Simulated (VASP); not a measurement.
# Pb (Lead): structure and properties in VASP

What structure and properties does PBE give Pb (Lead), and how near are they to the measured ones? The steps: relaxing cell and atoms (PBE), second relaxation, density, ELF and potential (PBE), bands along the symmetry lines (PBE), density of states (PBE), core-level energies (PBE), field gradients at the nuclei (PBE) and optical spectrum (PBE). The start is a cell from a database of measured crystal structures.

Method: PBE; plane waves and PAW (Pb_d), in VASP 6.6.1.

Experimental background.

For Pb (elemental Pb, literature value), “Use of Cernox thermometers in AC specific heat measurements under pressure” (2019, arxiv:1901.05089) quotes earlier work: lattice constant a (cubic lattice constant) 4.95 Å [Passing remark in the paper's theory part; literature value without reference or stated …].

Report form: the programs' logs are mostly left out.

**1. Starting point**

Before any relaxation, the start is as follows. It takes space group Fm-3m (No. 225, cubic). Conventional cell: a = 4.950 Å, b = 4.950 Å, c = 4.950 Å, α = 90.00°, β = 90.00°, γ = 90.00°. Nearest to Pb lie 12 Pb at 3.50 Å.

**2. Relaxing cell and atoms (PBE)**

The start need not lie at this functional's minimum. ISIF = 3 frees volume, shape and positions, and EDIFFG sets the threshold on forces and stress at which the search stops. PBE, the usual starting point, adds the gradient of the density.

INCAR

```
SYSTEM = Pb
PREC = Accurate
ENCUT = 400
EDIFF = 1E-06
NELM = 100
ISMEAR = 1
SIGMA = 0.2
LREAL = .FALSE.
ALGO = Normal
GGA = PE
NBANDS = 13
LORBIT = 11
LWAVE = .FALSE.
LCHARG = .FALSE.
KPAR = 2
IBRION = 2
NSW = 60
ISIF = 3
EDIFFG = -0.01
```

POSCAR

```
Pb
1.0
    0.0000000000      2.4750200000      2.4750200000
    2.4750200000      0.0000000000      2.4750200000
    2.4750200000      2.4750200000      0.0000000000
Pb
1
Direct
    0.0000000000      0.0000000000      0.0000000000
```

KPOINTS

```
Automatic mesh
0
Gamma
7 7 7
0 0 0
```

Potentials, in the order of the species: Pb_d (PBE family, release 64).

Command:

```bash
> mpirun -np 2 vasp_std
```

It took 4 s on 2 MPI ranks of Intel Xeon 6975P-C (Granite Rapids), shared host; peak memory 0.25 GiB.

The k-mesh is coarse for a metal. The run keeps the 48 symmetry operations of its start, so it cannot find a distortion of lower symmetry.

Relaxation path:

```csv
step,energy less that of the first step (eV),largest force (eV/Å),pressure (GPa),volume (Å³)
1,0.0000,0.0000,2.81,30.32
2,-0.0141,0.0000,-0.73,32.72
3,-0.0153,0.0000,0.03,32.15
```

```csv
"conventional cell, symmetrised",before,after,change
a (Å),4.950,5.047,+2.0 %
b (Å),4.950,5.047,+2.0 %
c (Å),4.950,5.047,+2.0 %
volume (Å³/atom),30.32,32.15,+6.0 %
```

Final coordinates:

```
Pb
1.0
     0.00000    2.52375    2.52375
     2.52375    0.00000    2.52375
     2.52375    2.52375    0.00000
Pb
1
Direct
  0.00000 0.00000 0.00000
```

Numbers from this step:

- electrons: 14
- bands: 13
- irreducible k-points: 20
- symmetry operations: 48
- free energy (TOTEN): -3.577 eV
- energy at zero smearing: -3.577 eV
- Fermi energy: 6.544 eV
- pressure: 0.02610 GPa
- metallic: yes
- SCF cycles over all ionic steps: 26

It ends with forces that vanish by symmetry and a pressure of 0.03 GPa. The volume lies +6.0 % from that of the database's start.

**3. Second relaxation**

The basis stayed that of the start cell while the cell moved. A rerun from the cell reached resets it; the error of the finite cutoff stays.

INCAR is that of step 2.

POSCAR

```
Pb
1.0
    0.0000000000      2.5237470180      2.5237470180
    2.5237470180      0.0000000000      2.5237470180
    2.5237470180      2.5237470180      0.0000000000
Pb
1
Direct
    0.0000000000      0.0000000000      0.0000000000
```

KPOINTS is that of step 2.

Command:

```bash
> mpirun -np 2 vasp_std
```

Elapsed: 2.4 s, on 2 MPI ranks; peak memory 0.24 GiB.

Step by step:

```csv
step,energy less that of the first step (eV),largest force (eV/Å),pressure (GPa),volume (Å³)
1,0.0000,0.0000,0.13,32.15
2,0.0000,0.0000,-0.03,32.27
```

```csv
"conventional cell, symmetrised",before,after,change
a (Å),5.047,5.054,+0.1 %
b (Å),5.047,5.054,+0.1 %
c (Å),5.047,5.054,+0.1 %
volume (Å³/atom),32.15,32.27,+0.4 %
```

Final coordinates:

```xyz
1
Lattice="0.0000 2.5268 2.5268 2.5268 0.0000 2.5268 2.5268 2.5268 0.0000" Properties=species:S:1:pos:R:3 pbc="T T T"
Pb    0.0000    0.0000    0.0000
```

This step gave:

```
free energy (TOTEN)             : -3.579 eV
energy at zero smearing         : -3.579 eV
Fermi energy                    : 6.505 eV
pressure                        : -0.02646 GPa
SCF cycles over all ionic steps : 16
```

It ends with forces that vanish by symmetry and a pressure of -0.03 GPa.

**4. Density, ELF and potential (PBE)**

The relaxed cell gets a fresh self-consistent run, on a basis set for its own volume, to fix the density and to check the remaining stress.

INCAR, as its differences from that of step 3:

```diff
@@ -13,7 +13,5 @@
 LWAVE = .FALSE.
-LCHARG = .FALSE.
-KPAR = 2
-IBRION = 2
-NSW = 60
-ISIF = 3
-EDIFFG = -0.01
+LCHARG = .TRUE.
+ISIF = 2
+LELF = .TRUE.
+LVHAR = .TRUE.
```

POSCAR

```
Pb
1.0
    0.0000000000      2.5268249793      2.5268249793
    2.5268249793      0.0000000000      2.5268249793
    2.5268249793      2.5268249793      0.0000000000
Pb
1
Direct
    0.0000000000      0.0000000000      0.0000000000
```

KPOINTS is that of step 3.

Command:

```bash
> mpirun -np 2 vasp_std
```

Elapsed: 1.8 s, on 2 MPI ranks; peak memory 0.22 GiB; 2.4 s of CPU time.

This step gave:

```yaml
scf_cycles: 10
bands: 14
pressure: -0.02109 GPa
```

Valence electrons inside each PAW sphere by angular momentum. Sphere charges, by row:

```csv
atom,s (e),p (e),d (e),tot (e)
Pb1,1.41,0.715,9.806,11.93
```

Valence density in the ac plane of the conventional cell at fractional y = 0.000, with atoms of Pb within 0.2 Å of it. It is the smooth field of the valence electrons, not physical close to the nuclei.

Ten even steps from '0' (0.0 e/Å³) to '9' (7.5 e/Å³), each cell a mean:
```
85100000000037
32000000000013
10000000000000
00000000000000
00000012100000
00000256310000
00001389620000
00000378510000
00000133200000
00000001000000
00000000000000
21000000000001
63100000000025
96200000000138
```
Columns run along a (5.1 Å), rows up along c (5.1 Å), edges of the conventional cell, whose origin can differ from the input's. Atoms in or near the plane, at fractional coordinates: Pb at (0.00, 0.00), Pb at (0.50, 0.50).

ELF in the ac plane of the conventional cell at fractional y = 0.000, with atoms of Pb within 0.2 Å of it. It is the smooth field of the valence electrons, not physical close to the nuclei.

Ten even steps from '0' (0.11) to '9' (0.46), each cell a mean:
```
13974100026972
69963111124897
99642344323589
65324678753346
22236999985222
00259932697310
00269616298410
00269721397410
11248976996311
43235899964234
87533466532467
99852222223699
26973100025993
62984100026961
```
Columns run along a (5.1 Å), rows up along c (5.1 Å), edges of the conventional cell, whose origin can differ from the input's. Atoms in or near the plane, at fractional coordinates: Pb at (0.00, 0.00), Pb at (0.50, 0.50).

Electrostatic potential energy in the ac plane of the conventional cell at fractional y = 0.000, with atoms of Pb within 0.2 Å of it. With pseudopotentials it is smooth inside the atoms' cores, unlike the true potential.

Values in eV, 14 rows by 14 columns, each cell a mean:
```
-87 -73 -35  -6   1   3   3   3   3   2  -1 -18 -56 -84
-62 -44 -17  -2   1   2   3   3   3   2   0  -7 -31 -56
-20 -12  -3   0   1   1   1   0   1   1   1  -1  -7 -18
 -2  -1   0   1   0  -2  -6  -7  -4  -1   1   1   0  -1
  2   2   2   0  -3 -17 -35 -39 -26  -8  -1   1   2   2
  3   3   2  -1 -12 -44 -73 -78 -60 -26  -4   1   3   3
  3   3   2  -2 -20 -62 -87 -88 -78 -39  -7   0   3   3
  3   3   2  -1 -18 -56 -84 -87 -73 -35  -6   1   3   3
  3   3   2   0  -7 -31 -56 -62 -44 -17  -2   1   2   3
  0   1   1   1  -1  -7 -18 -20 -12  -3   0   1   1   1
 -7  -4  -1   1   1   0  -1  -2  -1   0   1   0  -2  -6
-39 -26  -8  -1   1   2   2   2   2   2   0  -3 -17 -35
-78 -60 -26  -4   1   3   3   3   3   2  -1 -12 -44 -73
-88 -78 -39  -7   0   3   3   3   3   2  -2 -20 -62 -87
```
Columns run along a (5.1 Å; values clipped at the 3rd and 97th percentile), rows up along c (5.1 Å), edges of the conventional cell, whose origin can differ from the input's. Atoms in or near the plane, at fractional coordinates: Pb at (0.00, 0.00), Pb at (0.50, 0.50).

In this run the pressure is -0.02 GPa, small enough to go on.

**5. Bands along the symmetry lines (PBE)**

Levels along the symmetry lines show where the bands peak and cross; KPOINTS_OPT computes them in the converged potential.

INCAR

```
SYSTEM = Pb
PREC = Accurate
ENCUT = 400
EDIFF = 1E-06
NELM = 100
ISMEAR = 1
SIGMA = 0.2
LREAL = .FALSE.
ALGO = Normal
GGA = PE
NBANDS = 18
LORBIT = 11
LWAVE = .FALSE.
LCHARG = .FALSE.
KPAR = 2
```

POSCAR is that of step 4.

KPOINTS is that of step 4.

KPOINTS_OPT

```
Line mode
16
Line-mode
Reciprocal
  0.00000000   0.00000000   0.00000000 GAMMA
  0.50000000   0.00000000   0.50000000 X

  0.50000000   0.00000000   0.50000000 X
  0.50000000   0.25000000   0.75000000 W

  0.50000000   0.25000000   0.75000000 W
  0.37500000   0.37500000   0.75000000 K

  0.37500000   0.37500000   0.75000000 K
  0.00000000   0.00000000   0.00000000 GAMMA

  0.00000000   0.00000000   0.00000000 GAMMA
  0.50000000   0.50000000   0.50000000 L

  0.50000000   0.50000000   0.50000000 L
  0.62500000   0.25000000   0.62500000 U

  0.62500000   0.25000000   0.62500000 U
  0.50000000   0.25000000   0.75000000 W

  0.50000000   0.25000000   0.75000000 W
  0.50000000   0.50000000   0.50000000 L

  0.50000000   0.50000000   0.50000000 L
  0.37500000   0.37500000   0.75000000 K

  0.62500000   0.25000000   0.62500000 U
  0.50000000   0.00000000   0.50000000 X
```

Command:

```bash
> mpirun -np 2 vasp_std
```

Run time: 6.8 s. Hardware: 2 MPI ranks; peak memory 0.26 GiB.

Spin-orbit coupling is off here; with elements this heavy it splits and shifts levels by tenths of an eV or more.

This step gave:

| Item | Value |
| --- | --- |
| SCF cycles | 9 |
| bands | 18 |
| pressure | -0.03301 GPa |

The electronic bands at the labelled points (eV, zero at the Fermi level; # counts the bands kept):

```csv
point,#1,#2,#3,#4,#5,#6
Γ,-11.24,7.04,7.04,7.04,9.82,10.66
0.53 of the way,-9.56,1.64,3.65,3.65,7.30,7.41
X,-6.70,-2.93,2.08,2.08,5.30,6.56
0.53 of the way,-6.65,-2.40,0.61,0.98,7.61,8.64
W,-6.61,-1.15,-1.15,0.42,10.48,11.92
0.47 of the way,-6.70,-1.76,-0.89,1.41,8.43,11.22
K,-6.78,-2.00,-1.01,2.94,6.39,11.07
0.47 of the way,-9.38,0.22,1.96,6.15,9.15,11.31
Γ,-11.24,7.04,7.04,7.04,9.82,10.66
0.47 of the way,-10.27,1.23,6.16,6.16,8.85,11.53
L,-7.97,-3.80,5.35,5.35,9.03,9.29
0.47 of the way,-7.61,-3.24,2.11,4.35,7.59,11.79
U,-6.78,-2.00,-1.01,2.94,6.39,11.07
0.53 of the way,-6.70,-1.76,-0.89,1.41,8.43,11.22
W,-6.61,-1.15,-1.15,0.42,10.48,11.92
0.47 of the way,-7.36,-2.83,1.13,3.01,8.71,10.71
L,-7.97,-3.80,5.35,5.35,9.03,9.29
0.47 of the way,-7.61,-3.24,2.11,4.35,7.59,11.79
K,-6.78,-2.00,-1.01,2.94,6.39,11.07
jump to U,-6.78,-2.00,-1.01,2.94,6.39,11.07
0.47 of the way,-6.69,-2.66,0.58,2.33,5.91,8.13
X,-6.70,-2.93,2.08,2.08,5.30,6.56
```

There is no gap at this level.

**6. Density of states (PBE)**

Here the states are counted by energy and projected on the atoms. The mesh is finer than in the run before.

INCAR, as its differences from that of step 5:

```diff
@@ -5,3 +5,3 @@
 NELM = 100
-ISMEAR = 1
+ISMEAR = -5
 SIGMA = 0.2
@@ -15 +15,2 @@
 KPAR = 2
+NEDOS = 2001
```

POSCAR is that of step 5.

KPOINTS

```
Automatic mesh
0
Gamma
10 10 10
0 0 0
```

Command:

```bash
> mpirun -np 2 vasp_std
```

Run time: 3 s. Hardware: 2 MPI ranks; peak memory 0.26 GiB.

With tetrahedra the forces and stress of a metal are not exact derivatives of the energy.

This step gave:

```yaml
irreducible_k_points: 47
free_energy_toten: -3.565 eV
fermi_energy: 6.669 eV
pressure: -0.2660 GPa
dos_at_the_fermi_level: 0.5556 states/eV/cell
```

States under -12.0 eV and over 7.9 eV are left out. Density of states against energy, zero at the Fermi level; read off at these points; values in states/eV/cell:

```csv
energy (eV),total,Pb p,Pb s,Pb d
-11.50,0,0,0,0
-11.00,0.125,0.00103,0.0684,0
-10.50,0.200,0.00313,0.110,3.0e-4
-10.00,0.262,0.00572,0.146,8.0e-4
-9.50,0.326,0.00811,0.186,0.00160
-9.00,0.401,0.0104,0.238,0.00266
-8.50,0.520,0.0121,0.323,0.00433
-8.13,0.853,0.0141,0.560,0.00867
-8.00,0.753,0.0130,0.498,0.00673
-7.50,0.761,0.0104,0.533,0.00533
-7.00,0.964,0.00570,0.722,0.00530
-6.50,0,0,0,0
-6.00,0,0,0,0
-5.50,0,0,0,0
-5.00,0,0,0,0
-4.50,0,0,0,0
-4.00,2.0e-4,6.5e-5,0,0
-3.50,0.191,0.0628,0.00407,9.8e-4
-3.00,0.315,0.104,0.0103,0.00281
-2.50,0.727,0.247,0.0299,0.00709
-2.00,1.07,0.367,0.0553,0.0128
-1.50,0.383,0.127,0.0420,0.00303
-1.00,0.415,0.142,0.0367,0.00604
-0.50,0.572,0.201,0.0366,0.0117
0.00,0.553,0.201,0.0296,0.0132
0.50,0.536,0.198,0.0284,0.0135
1.00,0.647,0.245,0.0258,0.0181
1.50,0.742,0.289,0.0216,0.0219
2.00,0.862,0.354,0.0201,0.0226
2.10,0.914,0.381,0.0197,0.0226
2.50,0.809,0.340,0.0188,0.0229
3.00,0.773,0.340,0.0161,0.0217
3.50,0.704,0.321,0.0122,0.0199
4.00,0.700,0.340,0.00990,0.0180
4.50,0.632,0.323,0.00772,0.0147
5.00,0.570,0.311,0.00593,0.0108
5.50,0.418,0.211,0.00761,0.0138
6.00,0.392,0.157,0.0111,0.0224
6.50,0.427,0.119,0.0127,0.0357
7.00,0.449,0.0280,0.0142,0.0593
7.50,0.680,0.0489,0.0149,0.0863
```

The finer mesh and the other smearing move the Fermi level by +0.16 eV from the 7×7×7 run, one measure of the sampling error in the zero of the bands above. Of the states within 0.3 eV of the Fermi level, the largest shares in the PAW spheres are Pb p 36 % and Pb s 5 %. The rest lies in smaller channels or between the spheres.

**7. Core-level energies (PBE)**

ICORELEVEL = 1 prints the core eigenvalues in the potential of the ground state.

INCAR

```
SYSTEM = Pb
PREC = Accurate
ENCUT = 400
EDIFF = 1E-06
NELM = 100
ISMEAR = 1
SIGMA = 0.2
LREAL = .FALSE.
ALGO = Normal
GGA = PE
NBANDS = 13
LORBIT = 11
LWAVE = .FALSE.
LCHARG = .FALSE.
KPAR = 2
ICORELEVEL = 1
```

POSCAR is that of step 6.

KPOINTS

```
Automatic mesh
0
Gamma
7 7 7
0 0 0
```

Command:

```bash
> mpirun -np 2 vasp_std
```

The job ended after 1.8 s (2 MPI ranks; peak memory 0.23 GiB).

These are scalar-relativistic Kohn-Sham levels of the ground state, with no core hole, so they are not binding energies.

Numbers from this step:

```
SCF cycles           : 10
bands                : 13
irreducible k-points : 20
free energy (TOTEN)  : -3.579 eV
Fermi energy         : 6.505 eV
pressure             : -0.02430 GPa
```

Kohn-Sham core levels. Core levels, by row:

```csv
atom,shell,level below the Fermi level (eV)
Pb1,1s,88088
Pb1,2s,15749
Pb1,2p,13504
Pb1,3s,3777
Pb1,3p,3134
Pb1,3d,2479
Pb1,4s,851.9
Pb1,4p,641.1
Pb1,4d,397.5
Pb1,4f,128.5
Pb1,5s,139.7
Pb1,5p,81.41
```

**8. Field gradients at the nuclei (PBE)**

Field gradients probe how far the charge around each nucleus departs from cubic symmetry; LASPH keeps the non-spherical terms inside the spheres.

INCAR, as its differences from that of step 7:

```diff
@@ -3,3 +3,3 @@
 ENCUT = 400
-EDIFF = 1E-06
+EDIFF = 1E-07
 NELM = 100
@@ -15,2 +15,3 @@
 KPAR = 2
-ICORELEVEL = 1
+LEFG = .TRUE.
+LASPH = .TRUE.
```

POSCAR is that of step 7.

KPOINTS is that of step 7.

Command:

```bash
> mpirun -np 2 vasp_std
```

It took 2.2 s on 2 MPI ranks; peak memory 0.25 GiB.

Numbers from this step:

```yaml
scf_cycles: 11
pressure: -0.02960 GPa
```

Electric field gradients, by row:

```csv
atom,Vxx (V/Å²),Vyy (V/Å²),Vzz (V/Å²),asymmetry
Pb1,0.001,0.001,-0.002,-
```

All gradients vanish within the noise.

The run ends at a pressure of -0.03 GPa.

**9. Optical spectrum (PBE)**

LOPTICS sums transitions from filled to empty bands. The mesh is finer than in the run before. NBANDS is raised for it.

INCAR

```
SYSTEM = Pb
PREC = Accurate
ENCUT = 400
EDIFF = 1E-06
NELM = 100
ISMEAR = 1
SIGMA = 0.2
LREAL = .FALSE.
ALGO = Normal
GGA = PE
NBANDS = 15
LORBIT = 11
LWAVE = .FALSE.
LCHARG = .FALSE.
KPAR = 2
LOPTICS = .TRUE.
NEDOS = 1500
CSHIFT = 0.1
```

POSCAR is that of step 8.

KPOINTS

```
Automatic mesh
0
Gamma
10 10 10
0 0 0
```

Command:

```bash
> mpirun -np 2 vasp_std
```

Run time: 3.2 s. Hardware: 2 MPI ranks; peak memory 0.29 GiB; 4.7 s of CPU time.

These are independent-particle spectra without excitons or local fields, and fine structure depends on the mesh and on CSHIFT. The intraband (Drude) part is not in this spectrum.

This step gave:

```yaml
scf_cycles: 10
bands: 15
irreducible_k_points: 47
free_energy_toten: -3.560 eV
energy_at_zero_smearing: -3.560 eV
fermi_energy: 6.605 eV
pressure: -0.6104 GPa
```

The imaginary dielectric function, xx has structure finer than the step of the table below, so its rows give means over 1 eV, whole bins alone (the curve runs from 0 to 25.0 eV). Peaks (eV: height): 1.0: 20.8, 1.7: 35.6, 2.7: 20.9.

Imaginary dielectric function, xx against photon energy; means over each step:

photon energy (eV), imaginary dielectric function, xx and a bar:
```
        1       10.4 ##############
        2       21.7 ##############################
        3       14.3 ####################
        4        4.5 ######
        5        1.9 ##
        6        0.5 
        7        0.7 #
        8        1.3 ##
        9        1.2 #
       10        1.0 #
       11        0.6 #
       12        0.5 
       13        0.3 
       14        0.3 
       15        0.2 
       16        0.2 
       17        0.4 
       18        0.6 #
       19        0.7 #
       20        0.5 #
       21        0.5 
       22        0.4 
       23        0.2 
       24        0.2
```

The real dielectric function, xx by photon energy:

photon energy (eV), real dielectric function, xx and a bar from the least value:
```
      0.0       20.4 #######################
      0.5       23.3 ##########################
      1.0       16.4 ####################
      1.5       28.6 ##############################
      2.0       -4.2 ####
      2.5        4.2 ###########
      3.0       -9.2 
      3.5       -6.0 ###
      4.0       -6.2 ##
      4.5       -3.3 #####
      5.0       -2.4 #####
      5.5       -2.5 #####
      6.0       -1.1 ######
      6.5       -0.1 #######
      7.0        0.3 ########
      7.5        0.8 ########
      8.0        0.0 #######
      8.5        0.3 ########
      9.0        0.4 ########
      9.5        0.0 #######
     10.0        0.0 #######
     10.5        0.1 #######
     11.0        0.0 #######
     11.5        0.3 ########
     12.0        0.1 #######
     12.5        0.3 #######
     13.0        0.4 ########
     13.5        0.6 ########
     14.0        0.6 ########
     14.5        0.6 ########
     15.0        0.8 ########
     15.5        0.8 ########
     16.0        0.8 ########
     16.5        1.0 ########
     17.0        1.1 ########
     17.5        0.9 ########
     18.0        1.1 ########
     18.5        0.9 ########
     19.0        0.9 ########
     19.5        0.8 ########
     20.0        0.7 ########
     20.5        0.8 ########
     21.0        0.5 ########
     21.5        0.7 ########
     22.0        0.6 ########
     22.5        0.6 ########
     23.0        0.6 ########
     23.5        0.8 ########
     24.0        0.8 ########
     24.5        0.9 ########
```

At these settings, which differ from those of the relaxation, the cell is under a tension of 0.6 GPa.

**10. Outcome**

```json
{
 "relaxed volume": "32.27 Å³/atom",
 "relaxed conventional cell a, b, c": "5.054, 5.054, 5.054 Å",
 "space group after relaxing, within 0.02 Å": "Fm-3m (No. 225)",
 "band gap": "none, a metal",
 "DOS at the Fermi level": "0.556 states/eV/cell",
 "shallowest level of the frozen cores": "Pb1 5p, 81.4 eV deep",
 "largest field gradient Vzz": "zero within the noise on all sites"
}
```

With PBE, Pb (Lead) relaxes to 32.27 Å³/atom in space group Fm-3m (held by the symmetry of the run) and comes out as a metal. Against the listed cell the volume lies +6.4 %. Bands along the symmetry lines (PBE): Of the bands kept, 2 cross the Fermi level on this path. Spin-orbit coupling is left out, and with elements this heavy it would split and shift bands near the Fermi level. The k-sampling is coarse for a metal, so the Fermi level, pressures and the shape of the cell carry errors. No search among competing phases was made. All values are for a static lattice at zero temperature.

Calculation against experiment:

| quantity | measured | PBE |
| --- | --- | --- |
| lattice constant a (Å) | 4.95 | 5.054 (+2.1 %) |

Measured values from arxiv:1901.05089 (2019).

How well it matches: The lattice constant a is off by +2.1 %: a clear miss. The grades are ours: good and fair within 0.7 and 1.5 % for the lattice constant a. For lattice constants the calculation has a static lattice, without zero-point motion or thermal expansion. As a rule both would widen the computed cell, so the excess over experiment is if anything larger than shown.

[Lines on the potential files, build, host, timing and source positions are cut from VASP's logs without a mark.]

[Logs are printed without paths, hosts, clocks, repeated set-up lines and the standing remarks that a program may print on its own settings, such as how far it seeks lower states.]

[Hosts, paths, dates, database ids (printed as entryN), source tags and the programs' standing remarks are cut or masked in the printed files.]

[A measured line is paired with the nearest computed mode of its activity, which favours agreement.]

[In band tables of VASP the shares of atoms and orbitals are scaled to a sum of 1 inside the atoms' spheres.]
